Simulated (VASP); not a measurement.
# CrB4 (Immm) in VASP: further runs

CrB4 is run at these levels: PBEsol; tasks: single point.

Everything below comes from runs of VASP 6.6.1. Logs are shortened: lines on timing, memory, paths and dates and some standing lists are left out, and cuts for length are marked.

### Step 1. The cell of the first run

It takes space group Immm (No. 71, orthorhombic). The conventional cell has a = 2.865 Å, b = 4.758 Å, c = 5.498 Å, α = 90.00°, β = 90.00°, γ = 90.00°. Cr (site symmetry mmm) has 12 B at 2.10 to 2.21 Å and 2 Cr at 2.87 Å within 2.9 Å. Within 2.3 Å of B (site symmetry m) lie 4 B at 1.74 to 1.87 Å and 3 Cr at 2.10 to 2.21 Å.

### Step 2. Single point, PBEsol (7.50 Å³/atom)

Input file INCAR:

```
ALGO = Normal
EDIFF = 1E-6
ENCUT = 520
GGA = PS
ISIF = 2
ISMEAR = 0
LASPH = True
LCHARG = True
LELF = True
LREAL = False
LVHAR = True
LWAVE = False
NBANDS = 20
NELM = 100
PREC = Accurate
SIGMA = 0.1
```

Input file KPOINTS:

```
k-points
0
Gamma
  14 14 14
```

Input file POSCAR:

```
CrB4
1.0
   -1.4325638952      2.3789062836      2.7491304987
    1.4325638952     -2.3789062836      2.7491304987
    1.4325638952      2.3789062836     -2.7491304987
Cr B
1 4
Direct
    0.0000000000      0.0000000000      0.0000000000
    0.8542045346      0.6579912209      0.1962133138
    0.1457954654      0.3420087791      0.8037866862
    0.5382220929      0.3420087791      0.1962133138
    0.4617779071      0.6579912209      0.8037866862
```

Potentials or basis: VASP PAW PBE potentials, release 64 (Cr_pv, B).

Started as:

```
$ cat potpaw_PBE.64/Cr_pv/POTCAR potpaw_PBE.64/B/POTCAR > POTCAR
$ mpirun -np 1 vasp_std > vasp.out
```

OUTCAR:

```text
EDIFF = 1E-6
   ENCUT = 520
   GGA = PS
   ISIF = 2
   ISMEAR = 0
   LASPH = True
   LREAL = False
   NELM = 100
   PREC = Accurate

 ion  position               nearest neighbor table
   1  0.000  0.000  0.000-   4 2.10   5 2.10   3 2.10   2 2.10   2 2.21   3 2.21   4 2.21   5 2.21
                             4 2.21   5 2.21   2 2.21   3 2.21
   2  0.854  0.658  0.196-   4 1.74   3 1.83   3 1.83   5 1.87   1 2.10   1 2.21   1 2.21
   3  0.146  0.342  0.804-   5 1.74   2 1.83   2 1.83   4 1.87   1 2.10   1 2.21   1 2.21
   4  0.538  0.342  0.196-   2 1.74   5 1.83   5 1.83   3 1.87   1 2.10   1 2.21   1 2.21
   5  0.462  0.658  0.804-   3 1.74   4 1.83   4 1.83   2 1.87   1 2.10   1 2.21   1 2.21

  LATTYP: Found a body centered orthorhombic cell.
 ALAT       =     2.8651277904
 B/A-ratio  =     1.6605934936
 C/A-ratio  =     1.9190281899

  Lattice vectors:

 A1 = (  -1.4325638952,   2.3789062836,   2.7491304987)
 A2 = (   1.4325638952,  -2.3789062836,   2.7491304987)
 A3 = (   1.4325638952,   2.3789062836,  -2.7491304987)

Analysis of symmetry for initial positions (statically):
=====================================================================
 Subroutine PRICEL returns:
 Original cell was already a primitive cell.

 Routine SETGRP: Setting up the symmetry group for a
 body centered orthorhombic supercell.

 Subroutine GETGRP returns: Found  8 space group operations
 (whereof  8 operations were pure point group operations)
 out of a pool of  8 trial point group operations.

The static configuration has the point symmetry D_2h.

Analysis of symmetry for dynamics (positions and initial velocities):
=====================================================================
 Subroutine PRICEL returns:
 Original cell was already a primitive cell.

 Routine SETGRP: Setting up the symmetry group for a
 body centered orthorhombic supercell.

 Subroutine GETGRP returns: Found  8 space group operations
 (whereof  8 operations were pure point group operations)
 out of a pool of  8 trial point group operations.

The dynamic configuration has the point symmetry D_2h.

 Subroutine INISYM returns: Found  8 space group operations
 (whereof  8 operations are pure point group operations),
 and found     1 'primitive' translations

----------------------------------------------------------------------------------------

                                     Primitive cell

  volume of cell :      37.4754

  direct lattice vectors                    reciprocal lattice vectors
    -1.432563895  2.378906284  2.749130499     0.000000000  0.210180621  0.181875688
     1.432563895 -2.378906284  2.749130499     0.349024572  0.000000000  0.181875688
     1.432563895  2.378906284 -2.749130499     0.349024572  0.210180621  0.000000000

  length of vectors
     3.907576348  3.907576348  3.907576348     0.277947224  0.393569457  0.407423668

  position of ions in fractional coordinates (direct lattice)
     0.000000000  0.000000000  0.000000000
     0.854204535  0.657991221  0.196213314
     0.145795465  0.342008779  0.803786686
     0.538222093  0.342008779  0.196213314
     0.461777907  0.657991221  0.803786686

  ion indices of the primitive-cell ions
   primitive index   ion index
                 1           1
                 2           2
                 3           3
                 4           4
                 5           5

----------------------------------------------------------------------------------------

 KPOINTS: k-points

Automatic generation of k-mesh.
 Grid dimensions read from file:
 generate k-points for:   14   14   14

 Generating k-lattice:

  Cartesian coordinates                     Fractional coordinates (reciprocal lattice)
     0.000000000  0.015012902  0.012991121     0.071428571 -0.000000000  0.000000000
     0.024930327  0.000000000  0.012991121     0.000000000  0.071428571  0.000000000
     0.024930327  0.015012902  0.000000000     0.000000000 -0.000000000  0.071428571

  Length of vectors
     0.019853373  0.028112104  0.029101691

  Shift w.r.t. Gamma in fractional coordinates (k-lattice)
     0.000000000  0.000000000  0.000000000

 Subroutine IBZKPT returns following result:
 ===========================================

 Found    428 irreducible k-points:

 Following reciprocal coordinates:
            Coordinates               Weight
  0.000000  0.000000  0.000000      1.000000
  0.071429  0.000000  0.000000      4.000000
  0.142857  0.000000  0.000000      4.000000
  0.214286  0.000000 -0.000000      4.000000
  0.285714  0.000000  0.000000      4.000000
  0.357143  0.000000  0.000000      4.000000
[... 16 lines left out ...]
  0.000000  0.142857 -0.000000      4.000000
  0.071429  0.142857 -0.000000      8.000000
 [... further k-points ...]
   k-points           NKPTS =    428   k-points in BZ     NKDIM =    428   number of bands    NBANDS=     20
   number of dos      NEDOS =    301   number of ions     NIONS =      5
   total plane-waves  NPLWV =  27000
   dimension x,y,z NGX =    30 NGY =   30 NGZ =   30
   dimension x,y,z NGXF=    60 NGYF=   60 NGZF=   60
   ions per type =               1   4
   NGX,Y,Z   is equivalent  to a cutoff of  12.76, 12.76, 12.76 a.u.
   NGXF,Y,Z  is equivalent  to a cutoff of  25.53, 25.53, 25.53 a.u.
 SYSTEM =  unknown system
   PREC   = accura    normal or accurate (medium, high low for compatibility)
   ISTART =      0    job   : 0-new  1-cont  2-samecut
   ICHARG =      2    charge: 1-file 2-atom 10-const
   ISPIN  =      1    spin polarized calculation?
   LNONCOLLINEAR =      F non collinear calculations
   LSORBIT =      F    spin-orbit coupling
   LASPH  =      T    aspherical Exc in radial PAW
   ENCUT  =  520.0 eV  38.22 Ry    6.18 a.u.   7.27  7.27  7.27*2*pi/ulx,y,z
   NELM   =    100;   NELMIN=  2; NELMDL= -5     # of ELM steps
   EDIFF  = 0.1E-05   stopping-criterion for ELM
   LREAL  =      F    real-space projection
   EDIFFG = 0.1E-04   stopping-criterion for IOM
   NSW    =      0    number of steps for IOM
   IBRION =     -1    ionic relax: 0-MD 1-quasi-New 2-CG
   NFREE  =      0    steps in history (QN), initial steepest desc. (CG)
   ISIF   =      2    stress and relaxation
   ISYM   =      2    0-nonsym 1-usesym 2-fastsym
   POTIM  = 0.5000    time-step for ionic-motion
   TEBEG  =    0.0;   TEEND  =   0.0 temperature during run
   PSTRESS=    0.0 pullay stress
   NELECT =      24.0000    total number of electrons
   NUPDOWN=      -1.0000    fix difference up-down
   EMIN   =  10.00;   EMAX   =-10.00  energy-range for DOS
   EFERMI =   0.00;   METHOD = LEGACY
   ISMEAR =     0;   SIGMA  =   0.10  broadening in eV -4-tet -1-fermi 0-gaus
   EFERMI_NEDOS =   21; number of points for ismear=-14 and -15
   IALGO  =     38    algorithm
   IMIX   =      4    mixing-type and parameters
     AMIX     =   0.40;   BMIX     =  1.00
     AMIX_MAG =   1.60;   BMIX_MAG =  1.00
  volume/ion in A,a.u.               =       7.50        50.58
  Fermi-wavevector in a.u.,A,eV,Ry     =   1.411117  2.666624 27.092616  1.991251
  Thomas-Fermi vector in A             =   2.533001
   LORBIT       =      0    0 simple, 1 ext, 2 COOP (PROOUT), +10 PAW based schemes
   GGA     = PS    functional components
   LHFCALC =     F    Hartree Fock is set to
   AEXX    =    0.0000 exact exchange contribution
   IVDW    =     0    specifies the selected vdW correction
   LEPSILON=     F    determine dielectric tensor
   LRPA    =     F    only Hartree local field effects (RPA)
 non-spin polarized calculation
 Gauss-broadening in eV      SIGMA  =   0.10
  energy-cutoff  :      520.00
  volume of cell :       37.48
 maximum number of plane-waves:      1029
 NGX is ok and might be reduce to    30
   NGX = 15   NGY = 15   NGZ = 15

 number of electron      23.9999992 magnetization

 Free energy of the ion-electron system (eV)
  ---------------------------------------------------
  ext. energy  EPLUGINS =         0.00000000
  ---------------------------------------------------
  free energy    TOTEN  =       -40.10696556 eV

  energy without entropy =      -40.10416258  energy(sigma->0) =      -40.10556407

 E-fermi :   8.4313     XC(G=0): -12.7918

 val. band max:        8.4286760255   @ k =  -0.4286  -0.3571   0.2143
 cond. band min:       8.4316478724   @ k =   0.5000  -0.3571   0.3571
 fundamental gap:      0.0029718469
 Fermi energy:         8.4313026115

 k-point     1 :       0.0000    0.0000    0.0000
  band No.  band energies     occupation
      1     -34.4761      2.00000
      2     -34.4710      2.00000
      3     -34.4572      2.00000
      4      -6.0336      2.00000
      5       0.3780      2.00000
      6       2.5910      2.00000
[... 12 lines left out ...]
     19      14.3420      0.00000
     20      15.8489      0.00000

 k-point     2 :       0.0714    0.0000    0.0000
  band No.  band energies     occupation
      1     -34.4764      2.00000
      2     -34.4711      2.00000
      3     -34.4575      2.00000
      4      -5.9828      2.00000
      5       0.2551      2.00000
      6       2.4224      2.00000
[... 12 lines left out ...]
     19      14.4802      0.00000
     20      15.8791      0.00000

 k-point     3 :       0.1429    0.0000    0.0000
  band No.  band energies     occupation
      1     -34.4770      2.00000
      2     -34.4713      2.00000
      3     -34.4583      2.00000
      4      -5.8310      2.00000
      5      -0.1369      2.00000
      6       2.1658      2.00000
[... 12 lines left out ...]
     19      14.8955      0.00000
     20      15.9679      0.00000

 k-point     4 :       0.2143    0.0000   -0.0000
  band No.  band energies     occupation
      1     -34.4781      2.00000
      2     -34.4717      2.00000
      3     -34.4594      2.00000
      4      -5.5806      2.00000
      5      -0.7603      2.00000
      6       2.0693      2.00000
[... 429 lines left out ...]
 k-point    23 :       0.0000    0.1429   -0.0000
  band No.  band energies     occupation
      1     -34.5049      2.00000
      2     -34.4726      2.00000
      3     -34.4547      2.00000
      4      -5.6370      2.00000
      5       0.4677      2.00000
      6       2.6504      2.00000
[... 12 lines left out ...]
     19      15.0229      0.00000
     20      15.8272      0.00000

 k-point    24 :       0.0714    0.1429   -0.0000
  band No.  band energies     occupation
      1     -34.5051      2.00000
      2     -34.4731      2.00000
      3     -34.4555      2.00000
      4      -5.5018      2.00000
      5       0.1860      2.00000
      6       2.4242      2.00000
[... 12 lines left out ...]
     19      15.5297      0.00000
     20      15.8275      0.00000

 [... further k-points ...]

------------------------ aborting loop because EDIFF is reached ----------------------------------------

  FORCE on cell =-STRESS in cart. coord.  units (eV):
  Direction    XX          YY          ZZ          XY          YZ          ZX
  --------------------------------------------------------------------------------------
  -------------------------------------------------------------------------------------
  Total       -1.8453800     -1.8381939     -1.7939018     -0.0000000      0.0000000      0.0000000
  in kB      -78.8950409    -78.5878181    -76.6942097     -0.0000000      0.0000000      0.0000000
  external PRESSURE =     -78.0590229 kB  Pullay stress =       0.0000000 kB

 VOLUME and BASIS-vectors are now :
 -----------------------------------------------------------------------------
  energy-cutoff  :      520.00
  volume of cell :       37.48
      direct lattice vectors                 reciprocal lattice vectors
    -1.432563895  2.378906284  2.749130499     0.000000000  0.210180621  0.181875688
     1.432563895 -2.378906284  2.749130499     0.349024572  0.000000000  0.181875688
     1.432563895  2.378906284 -2.749130499     0.349024572  0.210180621  0.000000000

 POSITION                                       TOTAL-FORCE (eV/Angst)
 -----------------------------------------------------------------------------------
      0.00000      0.00000      0.00000        -0.000000      0.000000      0.000000
      0.00000      0.93355      3.61781         0.000000      0.003442      0.006394
      1.43256      1.44536     -0.86868        -0.000000     -0.003442     -0.006394
      0.00000      0.93355      1.88045        -0.000000      0.003442     -0.006394
      1.43256      1.44536      0.86868        -0.000000     -0.003442      0.006394
 -----------------------------------------------------------------------------------
    total drift:                               -0.000000     -0.000000     -0.000000

  FREE ENERGIE OF THE ION-ELECTRON SYSTEM (eV)
  ---------------------------------------------------
  free  energy   TOTEN  =       -40.1069655644 eV

  energy  without entropy=      -40.1041625802  energy(sigma->0) =      -40.10556407
```

It took 2.7 min on 1 thread of Intel Xeon 6975P-C (Granite Rapids), shared host; peak memory 0.4 GiB.

What came out:

```yaml
Free_energy: -40.1070 eV
Pressure: -7.8 GPa
Largest_force: 0.007 eV/Å
Band_gap_on_the_k_mesh: zero (bands 12 and 13 overlap by 0.52 eV)
```

Forces on the atoms (eV/Å):
```
Cr   0.000  0.000  0.000
B    0.000  0.003  0.006
B    0.000 -0.003 -0.006
B    0.000  0.003 -0.006
B    0.000 -0.003  0.006
```

Stress tensor (GPa, compression positive):
```
-7.89  0.00  0.00
 0.00 -7.86  0.00
 0.00  0.00 -7.67
```

Levels at points of the mesh, in eV from the Fermi level:
| k point | band 9 | band 10 | band 11 | band 12 | band 13 | band 14 | band 15 | band 16 |
| --- | --- | --- | --- | --- | --- | --- | --- | --- |
| (0.00, 0.00, 0.00) | -4.28 | -2.63 | -2.39 | -0.74 | 3.18 | 3.93 | 4.32 | 4.44 |
| (0.50, 0.00, 0.00) | -3.02 | -2.71 | -2.02 | -0.19 | 0.10 | 2.63 | 3.61 | 3.84 |
| (0.00, 0.50, 0.00) | -4.47 | -4.07 | -3.59 | -1.88 | 1.46 | 2.91 | 2.92 | 3.31 |
| (0.50, 0.50, 0.00) | -4.46 | -4.29 | -1.78 | -0.44 | 0.91 | 1.53 | 2.80 | 4.40 |
| (0.50, 0.50, 0.50) | -2.25 | -1.78 | -0.72 | 0.04 | 0.10 | 0.73 | 2.73 | 3.16 |

Caveat: the cell stands under tension; the PAW data sets were made with another functional, which shifts forces and pressure a little; the run has no spin polarisation.

(Continued in part 2 of 2.)
